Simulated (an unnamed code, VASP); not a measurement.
**BaSn2 in two plane-wave programs**

Aim: how closely do two programs agree when they are given the same cell, functional and k mesh? The cell comes out of the VASP series on this material, whose earlier steps may have relaxed, scaled or displaced it; both programs get it as it stands.

Program: the unnamed code. Level of theory: plane waves, with VASP 6.6.1 beside it; relaxation of cell and atoms at PBEsol, spin-orbit coupling. Results are calculated unless marked as measured.

## (1) The structure

It takes space group P-3m1 (No. 164, trigonal). Conventional cell: a = 4.691 Å, b = 4.691 Å, c = 5.444 Å, α = 90.00°, β = 90.00°, γ = 120.00°. Nearest to Ba lie 6 Sn at 3.46 Å. Sn has 3 Sn at 2.93 Å and 3 Ba at 3.46 Å nearest. Farther neighbours are not listed.

## (2) VASP: relaxation of cell and atoms, PBEsol, spin-orbit coupling

The relaxed volume is the usual yardstick between codes: its relative difference is about their pressure difference at one cell divided by the bulk modulus.

Lines of VASP's logs that name or quote its potential files are left out.

The input, INCAR:

```
SYSTEM = BaSn2
PREC = Accurate
ENCUT = 450
EDIFF = 1E-06
NELM = 100
ISMEAR = 1
SIGMA = 0.15
LREAL = .FALSE.
ALGO = Normal
GGA = PS
LNONCOLLINEAR = .TRUE.
MAGMOM = 0 0 0 0 0 0 0 0 0
NBANDS = 50
GGA_COMPAT = .FALSE.
LASPH = .TRUE.
LSORBIT = .TRUE.
LORBIT = 11
LWAVE = .FALSE.
LCHARG = .FALSE.
KPAR = 2
IBRION = 2
NSW = 50
ISIF = 3
EDIFFG = -0.004
```

The input, POSCAR:

```
BaSn2
1.0
    4.6909362867      0.0000000000      0.0000000000
   -2.3454681433      4.0624699918      0.0000000000
    0.0000000000      0.0000000000      5.4441354648
Ba Sn
1 2
Direct
    0.0000000000      0.0000000000      0.5000000000
    0.3333333333      0.6666666667      0.1033302865
    0.6666666667      0.3333333333      0.8966697135
```

The input, KPOINTS:

```
Automatic mesh
0
Gamma
8 8 6
0 0 0
```

The projector-augmented-wave data sets are Ba_sv and Sn_d (PBE family, release 64).

The run is started by

```sh
mpirun -np 2 vasp_ncl
```

Numbers of over 12 decimals in the logs are rounded to 6 here.

The log of the run:

```text
[banner, memory and clock lines left out]
running    2 mpi-ranks, on    1 nodes
 distrk:  each k-point on    1 cores,    2 groups
 distr:  one band on    1 cores,    1 groups

 POSCAR found type information on POSCAR BaSn
 POSCAR found :  2 types and       3 ions
|                                                                             |
|               ----> ADVICE to this user running VASP <----                  |
|                                                                             |
|     You enforced a specific xc type in the INCAR file but a different       |
|     [... a line on the potential file left out ...]
|     I HOPE YOU KNOW WHAT YOU ARE DOING!                                     |
|                                                                             |

 LDA part: xc-table for (Slater+PW92), standard interpolation
 POSCAR, INCAR and KPOINTS ok, starting setup
 FFT: planning ... GRIDC
 FFT: planning ... GRID_SOFT
 FFT: planning ... GRID
 WAVECAR not read
 entering main loop
       N       E                     dE             d eps       ncg     rms          rms(c)
DAV:   1     0.413074012043E+03    0.41307E+03   -0.16389E+04  5268   0.179E+03
DAV:   2     0.538101769214E+02   -0.35926E+03   -0.34590E+03  5104   0.522E+02
DAV:   3    -0.875809378667E+01   -0.62568E+02   -0.60841E+02  6104   0.195E+02
DAV:   4    -0.127546336448E+02   -0.39965E+01   -0.39622E+01  6630   0.513E+01
DAV:   5    -0.129484033856E+02   -0.19377E+00   -0.19347E+00  7612   0.945E+00    0.469E+00
DAV:   6    -0.128453758116E+02    0.10303E+00   -0.16391E-01  6658   0.400E+00    0.264E+00
DAV:   7    -0.128136627573E+02    0.31713E-01   -0.11225E-01  7010   0.270E+00    0.119E+00
DAV:   8    -0.128141105350E+02   -0.44778E-03   -0.11356E-02  6972   0.612E-01    0.314E-01
DAV:   9    -0.128137708447E+02    0.33969E-03   -0.21057E-03  6250   0.397E-01    0.856E-02
DAV:  10    -0.128138229973E+02   -0.52153E-04   -0.37474E-04  6738   0.124E-01    0.274E-02
DAV:  11    -0.128138323206E+02   -0.93232E-05   -0.18971E-05  6590   0.256E-02    0.151E-02
DAV:  12    -0.128138374922E+02   -0.51717E-05   -0.40543E-06  5080   0.117E-02    0.497E-03
DAV:  13    -0.128138373389E+02    0.15331E-06   -0.50919E-07  3670   0.527E-03
   1 F= -.12813837E+02 E0= -.12813818E+02  d E =-.128138E+02  mag=    -0.0000     0.0000     0.0000
[...]
2 F= -.12813839E+02 E0= -.12813820E+02  d E =-.145339E-05  mag=    -0.0000    -0.0000     0.0000
[...]
3 F= -.12813841E+02 E0= -.12813822E+02  d E =-.383702E-05  mag=     0.0000     0.0000     0.0000
 curvature:  -0.27 expect dE=-0.114E-05 dE for cont linesearch -0.812E-06
 ZBRENT: interpolating
 opt :   0.6918  next Energy=   -12.813842 (dE=-0.438E-05)
 bond charge predicted
       N       E                     dE             d eps       ncg     rms          rms(c)
DAV:   1    -0.128138455733E+02   -0.36510E-05   -0.13645E-04  6068   0.140E-01    0.122E-02
DAV:   2    -0.128138412447E+02    0.43286E-05   -0.11562E-05  6254   0.407E-02    0.536E-03
DAV:   3    -0.128138402298E+02    0.10150E-05   -0.32343E-06  4474   0.209E-02    0.741E-04
DAV:   4    -0.128138404189E+02   -0.18916E-06   -0.30706E-07  3236   0.525E-03
   4 F= -.12813840E+02 E0= -.12813821E+02  d E =-.308001E-05  mag=    -0.0000     0.0000     0.0000
 curvature:  -0.18 expect dE=-0.482E-06 dE for cont linesearch -0.191E-07
 trial: gam= 0.24982 g(F)=  0.119E-05 g(S)=  0.151E-05 ort =-0.131E-05 (trialstep = 0.938E+00)
 search vector abs. value=  0.305E-05
 reached required accuracy - stopping structural energy minimisation
```

OUTCAR, selected parts (step 2):

```text
ion  position               nearest neighbor table
   1  0.000  0.000  0.500-   2 3.46   3 3.46   2 3.46   3 3.46   3 3.46   2 3.46
   2  0.333  0.667  0.103-   3 2.93   3 2.93   3 2.93   1 3.46   1 3.46   1 3.46
   3  0.667  0.333  0.897-   2 2.93   2 2.93   2 2.93   1 3.46   1 3.46   1 3.46

  LATTYP: Found a hexagonal cell.
 ALAT       =     4.6909362867
 C/A-ratio  =     1.1605647854

 Subroutine GETGRP returns: Found 12 space group operations
 (whereof 12 operations were pure point group operations)

The static configuration has the point symmetry D_3d.

 Found     50 irreducible k-points:

   k-points           NKPTS =     50   k-points in BZ     NKDIM =     50   number of bands    NBANDS=     50

   dimension x,y,z NGX =    32 NGY =   32 NGZ =   40
   dimension x,y,z NGXF=    64 NGYF=   64 NGZF=   80

   ENCUT  =  450.0 eV  33.07 Ry    5.75 a.u.   8.11  8.11  9.42*2*pi/ulx,y,z

   NELECT =      38.0000    total number of electrons

 k-points in reciprocal lattice and weights: Automatic mesh
   0.00000000  0.00000000  0.00000000       0.003
   0.12500000  0.00000000  0.00000000       0.016
   0.25000000  0.00000000  0.00000000       0.016
   0.37500000 -0.00000000  0.00000000       0.016
   0.50000000  0.00000000  0.00000000       0.008
   0.12500000  0.12500000  0.00000000       0.016
   0.25000000  0.12500000  0.00000000       0.031
   0.37500000  0.12500000  0.00000000       0.031
   0.25000000  0.25000000  0.00000000       0.016
[...]
0.25000000  0.25000000  0.50000000       0.016
   0.37500000  0.25000000  0.50000000       0.016

 average (electrostatic) potential at core
       1 -35.0683       2-101.5302       3-101.5302

 E-fermi :   5.2443

 k-point     1 :       0.0000    0.0000    0.0000
  band No.  band energies     occupation
    ...
     34       3.5927      1.00000
     35       3.9341      1.00000
     36       3.9341      1.00000
     37       3.9782      1.00000
     38       3.9782      1.00000
     39       5.4445     -0.03386
     40       5.4445     -0.03386
     41       7.1776     -0.00000
     42       7.1776     -0.00000
     43       7.4857     -0.00000
    ...

 k-point     2 :       0.1250    0.0000    0.0000
  band No.  band energies     occupation
    ...
     34       3.4871      1.00000
     35       3.7730      1.00000
     36       3.7730      1.00000
     37       4.0685      1.00000
     38       4.0685      1.00000
     39       5.9202     -0.00000
     40       5.9202     -0.00000
     41       6.5123     -0.00000
     42       6.5123     -0.00000
     43       7.1606     -0.00000
    ...

 k-point     3 :       0.2500    0.0000    0.0000
  band No.  band energies     occupation
    ...
     34       3.0419      1.00000
     35       3.5116      1.00000
     36       3.5116      1.00000
     37       4.4338      1.00000
     38       4.4338      1.00000
     39       5.7003     -0.00007
     40       5.7003     -0.00007
     41       6.8883     -0.00000
     42       6.8883     -0.00000
     43       6.9370     -0.00000
    ...

  Total        0.0029656      0.0029656      0.0087240      0.0000000     -0.0000000      0.0000000
  in kB        0.0458221      0.0458221      0.1347970      0.0000000     -0.0000000      0.0000000
  external PRESSURE =       0.0754804 kB  Pullay stress =       0.0000000 kB

  energy-cutoff  :      450.00
  volume of cell :      103.69
      direct lattice vectors                 reciprocal lattice vectors
     4.689935083 -0.000000000  0.000000000     0.213222568  0.123104107  0.000000000
    -2.344967542  4.061602924  0.000000000     0.000000000  0.246208214  0.000000000
    -0.000000000  0.000000000  5.443569018     0.000000000  0.000000000  0.183703007

 POSITION                                       TOTAL-FORCE (eV/Angst)
 -----------------------------------------------------------------------------------
     -0.00000     -0.00000      2.72178         0.000000      0.000000      0.000000
     -0.00000      2.70774      0.56267        -0.000000      0.000000      0.003516
      2.34497      1.35387      4.88090         0.000000      0.000000     -0.003516
 -----------------------------------------------------------------------------------
    total drift:                                0.000000      0.000000      0.000000

  FREE ENERGIE OF THE ION-ELECTRON SYSTEM (eV)
  ---------------------------------------------------
  free  energy   TOTEN  =       -12.8138404189 eV

  energy  without entropy=      -12.8137830202  energy(sigma->0) =      -12.81382129

 reached required accuracy - stopping structural energy minimisation

 Spin-Orbit-Coupling matrix elements
 Ion:    1  E_soc:     -0.3984001
 Ion:    2  E_soc:     -0.1174408
 Ion:    3  E_soc:     -0.1174408

 total charge
# of ion       s       p       d       tot
------------------------------------------
    1        2.009   5.565   0.363   7.937
    2        1.195   1.171   9.952  12.317
    3        1.195   1.171   9.952  12.317
--------------------------------------------------
tot          4.398   7.906  20.267  32.571

 magnetization (x)
# of ion       s       p       d       tot
------------------------------------------
    1       -0.000   0.000   0.000  -0.000
    2        0.000   0.000   0.000   0.000
    3        0.000   0.000   0.000   0.000
--------------------------------------------------
tot         -0.000   0.000   0.000   0.000

 magnetization (y)
# of ion       s       p       d       tot
------------------------------------------
    1        0.000   0.000  -0.000  -0.000
    2        0.000   0.000  -0.000  -0.000
    3        0.000   0.000  -0.000  -0.000
--------------------------------------------------
tot          0.000   0.000  -0.000  -0.000

 magnetization (z)
# of ion       s       p       d       tot
------------------------------------------
    1        0.000   0.000   0.000   0.000
    2        0.000   0.000   0.000   0.000
    3        0.000   0.000   0.000   0.000
--------------------------------------------------
tot          0.000   0.000   0.000   0.000

[... 3 further parts left out ...]
```

CONTCAR:

```
BaSn2
   1.00000000000000
     4.6899350834183631   -0.0000000000000123    0.0000000000000000
    -2.3449675416592028    4.0616029243237657    0.0000000000000000
    -0.0000000000000000    0.0000000000000000    5.4435690178469498
  Ba              Sn
     1     2
Direct
     0.0000000000000000    0.0000000000000000    0.5000000000000000
     0.3333333332999970    0.6666666667000030    0.1033633681884808
     0.6666666667000030    0.3333333332999970    0.8966366318115192
```

(Part 1 of 2 ends here.)

[Lines on the potential files, build, host, timing and source positions are cut from VASP's logs without a mark.]

[Logs are printed without paths, hosts, clocks, repeated set-up lines and the standing remarks that a program may print on its own settings, such as how far it seeks lower states.]

[Hosts, paths, dates, database ids (printed as entryN), source tags and the programs' standing remarks are cut or masked in the printed files.]
